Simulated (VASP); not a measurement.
**LuNiC2 under changes of volume**

One of the cells (11.586 Å³/atom); the others are scaled copies at fixed shape and fractional positions:

```
Lu Ni C
1.0
     3.47054    0.00000    0.00000
     0.00000    2.24312    2.97658
     0.00000   -2.24312    2.97658
Lu Ni C
1 1 2
Direct
  0.00000 0.99823 0.99823
  0.50000 0.38891 0.38891
  0.50000 0.54479 0.85307
  0.50000 0.85307 0.54479
```

The cell is a database's computed one.

```yaml
Program: VASP 6.6.1
Functional: PBE
Potentials_or_basis: VASP PAW PBE potentials, release 64 (Lu, Ni, C)
Cutoff: 520 eV
k_mesh: 8 × 8 × 8
Occupations: fermi-dirac, width 0.05 eV
Spin: collinear spin, ferromagnetic start
Starting_moments: "[0.0, 1.0, 0.0, 0.0] μB"
```

| volume (Å³/atom) | energy over the lowest point (meV/atom) | pressure (GPa) | largest force (eV/Å) |
| --- | --- | --- | --- |
| 10.677 | ? | ? | ? |
| 10.905 | 31.39 | 14.4 | 0.653 |
| 11.132 | 14.43 | 9.5 | 0.354 |
| 11.586 | 0.00 | 0.9 | 0.196 |
| 11.813 | 1.28 | -2.7 | 0.445 |
| 12.040 | 7.48 | -6.0 | 0.680 |

Problem. What does the run at 10.677 Å³/atom give?

Solution. Energy over the lowest point 55.81 meV/atom; pressure 20.0 GPa; largest force 0.971 eV/Å.

Worked out: A Birch-Murnaghan fit of order 3 (a polynomial in V^(-2/3)) to the other rows has its minimum at 11.64 Å³/atom with B0 = V·E''(V) = 192 GPa and B' = 4.3 at fixed shape and positions, which overstates the stiffness. It gives 55.94 meV/atom at 10.677 Å³/atom, against the run's 55.81, and -dE/dV = 20.1 GPa, against 20.0.

Energies are extrapolated to zero smearing.

Cost: 6 timed runs behind this (PBE equation of state; inputs of 4 atoms) needed 2.4 to 2.7 min of wall time each (median 2.5 min), on one MPI rank of Intel Xeon 6975P-C (Granite Rapids). Launch command: `mpirun -np 1 vasp_std > vasp.out`. The hosts were shared, so the times are rough.
